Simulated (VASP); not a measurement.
# Cu2As (P4/nmm) in VASP: single point with r2SCAN

Aim: the single point of Cu2As with r2SCAN.

All numbers are computed with VASP 6.6.1; they aren't measurements. Logs are shortened: lines on timing, memory, paths and dates and some standing lists are left out, and cuts for length are marked.

## Step 1: The cell of the first run

The structure is tetragonal, space group P4/nmm (No. 129). The conventional cell has a = 3.798 Å, b = 3.798 Å, c = 5.823 Å, α = 90.00°, β = 90.00°, γ = 90.00°. Cu (site symmetry -4m2) has 4 As at 2.52 Å and 8 Cu at 2.58 to 2.69 Å within 3.3 Å. Cu (site symmetry 4mm) has 5 As at 2.42 to 2.69 Å and 4 Cu at 2.58 Å within 3.2 Å. As (site symmetry 4mm) has 9 Cu at 2.42 to 2.69 Å within 3.2 Å.

## Step 2: Single point, r2SCAN

POSCAR reads:

```
Cu2As
1.0
    3.7984470685      0.0000000000      0.0000000000
    0.0000000000      3.7984470685      0.0000000000
    0.0000000000      0.0000000000      5.8232827964
Cu As
4 2
Direct
    0.0000000000      0.0000000000      0.0000000000
    0.5000000000      0.5000000000      0.0000000000
    0.0000000000      0.5000000000      0.3002241644
    0.5000000000      0.0000000000      0.6997758356
    0.0000000000      0.5000000000      0.7152850099
    0.5000000000      0.0000000000      0.2847149901
```

INCAR.step1 reads:

```
SYSTEM = Cu2As
  PREC = Accurate
  ENCUT = 520
  ISMEAR = -1
  SIGMA = 0.05
  LREAL = .FALSE.
  LASPH = .TRUE.
  NELM = 80
  NBANDS = 36
  GGA = PE
  ALGO = Normal
  EDIFF = 1E-4
  LWAVE = .TRUE.
  LCHARG = .FALSE.
```

INCAR.step2 reads:

```
SYSTEM = Cu2As
  PREC = Accurate
  ENCUT = 520
  EDIFF = 1E-6
  ISMEAR = -1
  SIGMA = 0.05
  LREAL = .FALSE.
  LASPH = .TRUE.
  NELM = 80
  ALGO = Normal
  ISIF = 2
  LWAVE = .FALSE.
  LCHARG = .FALSE.
  METAGGA = R2SCAN
  LMIXTAU = .TRUE.
  NBANDS = 36
  ISTART = 1
```

KPOINTS reads:

```
regular mesh
0
G
  6 6 4
  0 0 0
```

Potentials or basis: VASP PAW PBE potentials, release 64 (Cu, As).

On the command line:

```sh
$ cat potpaw_PBE.64/Cu/POTCAR potpaw_PBE.64/As/POTCAR > POTCAR
$ cp INCAR.step1 INCAR
$ mpirun -np 1 vasp_std > vasp.out
$ cp INCAR.step2 INCAR
$ mpirun -np 1 vasp_std > vasp.out
```

OUTCAR:

```text
SYSTEM = Cu2As
   PREC = Accurate
   ENCUT = 520
   EDIFF = 1E-6
   ISMEAR = -1
   LREAL = .FALSE.
   LASPH = .TRUE.
   NELM = 80
   ISIF = 2
   METAGGA = R2SCAN
   ISTART = 1

 ion  position               nearest neighbor table
   1  0.000  0.000  0.000-   5 2.52   6 2.52   5 2.52   6 2.52   3 2.58   3 2.58   4 2.58   4 2.58
                             2 2.69   2 2.69   2 2.69   2 2.69
   2  0.500  0.500  0.000-   5 2.52   6 2.52   6 2.52   5 2.52   4 2.58   3 2.58   3 2.58   4 2.58
                             1 2.69   1 2.69   1 2.69   1 2.69
   3  0.000  0.500  0.300-   5 2.42   2 2.58   1 2.58   1 2.58   2 2.58   6 2.69   6 2.69   6 2.69
                             6 2.69
   4  0.500  0.000  0.700-   6 2.42   2 2.58   1 2.58   2 2.58   1 2.58   5 2.69   5 2.69   5 2.69
                             5 2.69
   5  0.000  0.500  0.715-   3 2.42   2 2.52   1 2.52   1 2.52   2 2.52   4 2.69   4 2.69   4 2.69
                             4 2.69
   6  0.500  0.000  0.285-   4 2.42   2 2.52   1 2.52   2 2.52   1 2.52   3 2.69   3 2.69   3 2.69
                             3 2.69

  LATTYP: Found a simple tetragonal cell.
 ALAT       =     3.7984470685
 C/A-ratio  =     1.5330693548

  Lattice vectors:

 A1 = (   3.7984470685,   0.0000000000,   0.0000000000)
 A2 = (   0.0000000000,   3.7984470685,   0.0000000000)
 A3 = (   0.0000000000,   0.0000000000,   5.8232827964)

Analysis of symmetry for initial positions (statically):
=====================================================================
 Subroutine PRICEL returns:
 Original cell was already a primitive cell.

 Routine SETGRP: Setting up the symmetry group for a
 simple tetragonal supercell.

 Subroutine GETGRP returns: Found 16 space group operations
 (whereof  8 operations were pure point group operations)
 out of a pool of 16 trial point group operations.

The static configuration has the point symmetry D_2d.
 The point group associated with its full space group is D_4h.

Analysis of symmetry for dynamics (positions and initial velocities):
=====================================================================
 Subroutine PRICEL returns:
 Original cell was already a primitive cell.

 Routine SETGRP: Setting up the symmetry group for a
 simple tetragonal supercell.

 Subroutine GETGRP returns: Found 16 space group operations
 (whereof  8 operations were pure point group operations)
 out of a pool of 16 trial point group operations.

The dynamic configuration has the point symmetry D_2d.
 The point group associated with its full space group is D_4h.

 Subroutine INISYM returns: Found 16 space group operations
 (whereof  8 operations are pure point group operations),
 and found     1 'primitive' translations

----------------------------------------------------------------------------------------

                                     Primitive cell

  volume of cell :      84.0195

  direct lattice vectors                    reciprocal lattice vectors
     3.798447068  0.000000000  0.000000000     0.263265482  0.000000000  0.000000000
     0.000000000  3.798447068  0.000000000     0.000000000  0.263265482  0.000000000
     0.000000000  0.000000000  5.823282796     0.000000000  0.000000000  0.171724444

  length of vectors
     3.798447068  3.798447068  5.823282796     0.263265482  0.263265482  0.171724444

  position of ions in fractional coordinates (direct lattice)
     0.000000000  0.000000000  0.000000000
     0.500000000  0.500000000  0.000000000
     0.000000000  0.500000000  0.300224164
     0.500000000  0.000000000  0.699775836
     0.000000000  0.500000000  0.715285010
     0.500000000  0.000000000  0.284714990

  ion indices of the primitive-cell ions
   primitive index   ion index
                 1           1
                 2           2
                 3           3
                 4           4
                 5           5
                 6           6

----------------------------------------------------------------------------------------

 KPOINTS: regular mesh

Automatic generation of k-mesh.
 Grid dimensions read from file:
 generate k-points for:    6    6    4

 Generating k-lattice:

  Cartesian coordinates                     Fractional coordinates (reciprocal lattice)
     0.043877580  0.000000000  0.000000000     0.166666667  0.000000000  0.000000000
     0.000000000  0.043877580  0.000000000     0.000000000  0.166666667  0.000000000
     0.000000000  0.000000000  0.042931111     0.000000000  0.000000000  0.250000000

  Length of vectors
     0.043877580  0.043877580  0.042931111

  Shift w.r.t. Gamma in fractional coordinates (k-lattice)
     0.000000000  0.000000000  0.000000000

 Subroutine IBZKPT returns following result:
 ===========================================

 Found     30 irreducible k-points:

 Following reciprocal coordinates:
            Coordinates               Weight
  0.000000  0.000000  0.000000      1.000000
  0.166667  0.000000  0.000000      4.000000
  0.333333  0.000000  0.000000      4.000000
  0.500000  0.000000  0.000000      2.000000
  0.166667  0.166667  0.000000      4.000000
  0.333333  0.166667  0.000000      8.000000
[... 16 lines left out ...]
  0.333333  0.000000  0.500000      4.000000
  0.500000  0.000000  0.500000      2.000000
 [... further k-points ...]
   k-points           NKPTS =     30   k-points in BZ     NKDIM =     30   number of bands    NBANDS=     36
   number of dos      NEDOS =    301   number of ions     NIONS =      6
   total plane-waves  NPLWV =  37632
   dimension x,y,z NGX =    28 NGY =   28 NGZ =   48
   dimension x,y,z NGXF=    56 NGYF=   56 NGZF=   96
   ions per type =               4   2
   NGX,Y,Z   is equivalent  to a cutoff of  12.25, 12.25, 13.70 a.u.
   NGXF,Y,Z  is equivalent  to a cutoff of  24.51, 24.51, 27.41 a.u.
 SYSTEM =  Cu2As
   PREC   = accura    normal or accurate (medium, high low for compatibility)
   ISTART =      1    job   : 0-new  1-cont  2-samecut
   ICHARG =      0    charge: 1-file 2-atom 10-const
   ISPIN  =      1    spin polarized calculation?
   LNONCOLLINEAR =      F non collinear calculations
   LSORBIT =      F    spin-orbit coupling
   LASPH  =      T    aspherical Exc in radial PAW
   ENCUT  =  520.0 eV  38.22 Ry    6.18 a.u.   7.06  7.06 10.83*2*pi/ulx,y,z
   NELM   =     80;   NELMIN=  2; NELMDL=  0     # of ELM steps
   EDIFF  = 0.1E-05   stopping-criterion for ELM
   LREAL  =      F    real-space projection
   EDIFFG = 0.1E-04   stopping-criterion for IOM
   NSW    =      0    number of steps for IOM
   IBRION =     -1    ionic relax: 0-MD 1-quasi-New 2-CG
   NFREE  =      0    steps in history (QN), initial steepest desc. (CG)
   ISIF   =      2    stress and relaxation
   ISYM   =      2    0-nonsym 1-usesym 2-fastsym
   POTIM  = 0.5000    time-step for ionic-motion
   TEBEG  =    0.0;   TEEND  =   0.0 temperature during run
   PSTRESS=    0.0 pullay stress
   NELECT =      54.0000    total number of electrons
   NUPDOWN=      -1.0000    fix difference up-down
   EMIN   =  10.00;   EMAX   =-10.00  energy-range for DOS
   EFERMI =   0.00;   METHOD = LEGACY
   ISMEAR =    -1;   SIGMA  =   0.05  broadening in eV -4-tet -1-fermi 0-gaus
   EFERMI_NEDOS =   21; number of points for ismear=-14 and -15
   IALGO  =     38    algorithm
   IMIX   =      4    mixing-type and parameters
     AMIX     =   0.40;   BMIX     =  1.00
     AMIX_MAG =   1.60;   BMIX_MAG =  1.00
  volume/ion in A,a.u.               =      14.00        94.50
  Fermi-wavevector in a.u.,A,eV,Ry     =   1.412796  2.669797 27.157121  1.995992
  Thomas-Fermi vector in A             =   2.534508
   LORBIT       =      0    0 simple, 1 ext, 2 COOP (PROOUT), +10 PAW based schemes
   METAGGA = R2SCAN    functional components
   LHFCALC =     F    Hartree Fock is set to
   AEXX    =    0.0000 exact exchange contribution
   IVDW    =     0    specifies the selected vdW correction
   LEPSILON=     F    determine dielectric tensor
   LRPA    =     F    only Hartree local field effects (RPA)
 non-spin polarized calculation
  energy-cutoff  :      520.00
  volume of cell :       84.02
 maximum number of plane-waves:      2284
   NGX = 15   NGY = 15   NGZ = 21

 number of electron      53.9999920 magnetization

 Free energy of the ion-electron system (eV)
  ---------------------------------------------------
  ext. energy  EPLUGINS =         0.00000000
  ---------------------------------------------------
  free energy    TOTEN  =       -72.68331428 eV

  energy without entropy =      -72.66602142  energy(sigma->0) =      -72.67466785

 E-fermi :   7.2104     XC(G=0): -12.6061

 val. band max:        7.2063366109   @ k =   0.1667   0.1667   0.0000
 cond. band min:       7.2532053725   @ k =   0.3333   0.1667   0.0000
 fundamental gap:      0.0468687617
 Fermi energy:         7.2103646308

 k-point     1 :       0.0000    0.0000    0.0000
  band No.  band energies     occupation
      1      -6.7240      2.00000
      2      -4.6762      2.00000
      3       0.0594      2.00000
      4       2.1340      2.00000
      5       2.2959      2.00000
      6       2.2959      2.00000
[... 28 lines left out ...]
     35      15.3682      0.00000
     36      16.8337      0.00000

 k-point     2 :       0.1667    0.0000    0.0000
  band No.  band energies     occupation
      1      -6.4878      2.00000
      2      -4.6010      2.00000
      3       0.3087      2.00000
      4       1.9949      2.00000
      5       2.0513      2.00000
      6       2.3000      2.00000
[... 28 lines left out ...]
     35      15.3135      0.00000
     36      15.9835      0.00000

 k-point     3 :       0.3333    0.0000    0.0000
  band No.  band energies     occupation
      1      -5.8394      2.00000
      2      -4.5725      2.00000
      3       0.8050      2.00000
      4       1.0001      2.00000
      5       1.2869      2.00000
      6       2.3394      2.00000
[... 28 lines left out ...]
     35      14.9038      0.00000
     36      15.2053      0.00000

 k-point     4 :       0.5000    0.0000    0.0000
  band No.  band energies     occupation
      1      -5.0296      2.00000
      2      -5.0296      2.00000
      3       0.5394      2.00000
      4       0.5394      2.00000
      5       1.9403      2.00000
      6       1.9403      2.00000
[... 28 lines left out ...]
     35      14.4704      0.00000
     36      14.4704      0.00000

 k-point     5 :       0.1667    0.1667    0.0000
  band No.  band energies     occupation
      1      -6.2603      2.00000
      2      -4.5288      2.00000
      3       0.5472      2.00000
      4       1.7470      2.00000
      5       2.1477      2.00000
      6       2.1488      2.00000
[... 655 lines left out ...]
 k-point    22 :       0.1667    0.0000    0.5000
  band No.  band energies     occupation
      1      -5.7020      2.00000
      2      -5.6672      2.00000
      3       0.8489      2.00000
      4       1.1150      2.00000
      5       2.0842      2.00000
      6       2.3097      2.00000
[... 28 lines left out ...]
     35      13.8576      0.00000
     36      15.1627      0.00000

 k-point    23 :       0.3333    0.0000    0.5000
  band No.  band energies     occupation
      1      -5.2351      2.00000
      2      -5.1888      2.00000
      3       0.0550      2.00000
      4       0.3099      2.00000
      5       2.0817      2.00000
      6       2.3408      2.00000
[... 28 lines left out ...]
     35      14.3898      0.00000
     36      15.4237      0.00000

 k-point    24 :       0.5000    0.0000    0.5000
  band No.  band energies     occupation
      1      -4.9077      2.00000
      2      -4.9077      2.00000
      3      -0.4153      2.00000
      4      -0.4153      2.00000
      5       2.3285      2.00000
      6       2.3285      2.00000
[... 28 lines left out ...]
     35      14.2200      0.00000
     36      14.2200      0.00000

 [... further k-points ...]
[... 5 lines left out ...]
  --------------------------------------------------------------------------------------
  -------------------------------------------------------------------------------------
  Total        0.0383731      0.0383731      0.1691588      0.0000000      0.0000000      0.0000000
  in kB        0.7317409      0.7317409      3.2257095      0.0000000      0.0000000      0.0000000
  external PRESSURE =       1.5630638 kB  Pullay stress =       0.0000000 kB

 VOLUME and BASIS-vectors are now :
 -----------------------------------------------------------------------------
  energy-cutoff  :      520.00
  volume of cell :       84.02
      direct lattice vectors                 reciprocal lattice vectors
     3.798447068  0.000000000  0.000000000     0.263265482  0.000000000  0.000000000
     0.000000000  3.798447068  0.000000000     0.000000000  0.263265482  0.000000000
     0.000000000  0.000000000  5.823282796     0.000000000  0.000000000  0.171724444

 POSITION                                       TOTAL-FORCE (eV/Angst)
 -----------------------------------------------------------------------------------
      0.00000      0.00000      0.00000        -0.000000     -0.000000      0.000000
      1.89922      1.89922      0.00000         0.000000      0.000000      0.000000
      0.00000      1.89922      1.74829        -0.000000      0.000000      0.017565
      1.89922      0.00000      4.07499         0.000000      0.000000     -0.017565
      0.00000      1.89922      4.16531        -0.000000      0.000000     -0.018117
      1.89922      0.00000      1.65798         0.000000      0.000000      0.018117
 -----------------------------------------------------------------------------------
    total drift:                                0.000000      0.000000      0.000000

  FREE ENERGIE OF THE ION-ELECTRON SYSTEM (eV)
  ---------------------------------------------------
  free  energy   TOTEN  =       -72.6833142775 eV

  energy  without entropy=      -72.6660214158  energy(sigma->0) =      -72.67466785
```

It took 3.9 min on 1 thread of Intel Xeon Platinum 8559C (Emerald Rapids), shared host; peak memory 0.24 GiB.

Results:

```yaml
Free_energy: -72.6833 eV
Pressure: 0.2 GPa
Largest_force: 0.018 eV/Å
Band_gap_on_the_k_mesh: zero (band 27 reaches 8.59 eV, above the bottom of band 28 at 5.23 eV)
```

Forces on the atoms (eV/Å):
```
Cu   0.000  0.000  0.000
Cu   0.000  0.000  0.000
Cu   0.000  0.000  0.018
Cu   0.000  0.000 -0.018
As   0.000  0.000 -0.018
As   0.000  0.000  0.018
```

Caveat: the PAW data sets were made with another functional, which shifts forces and pressure a little.
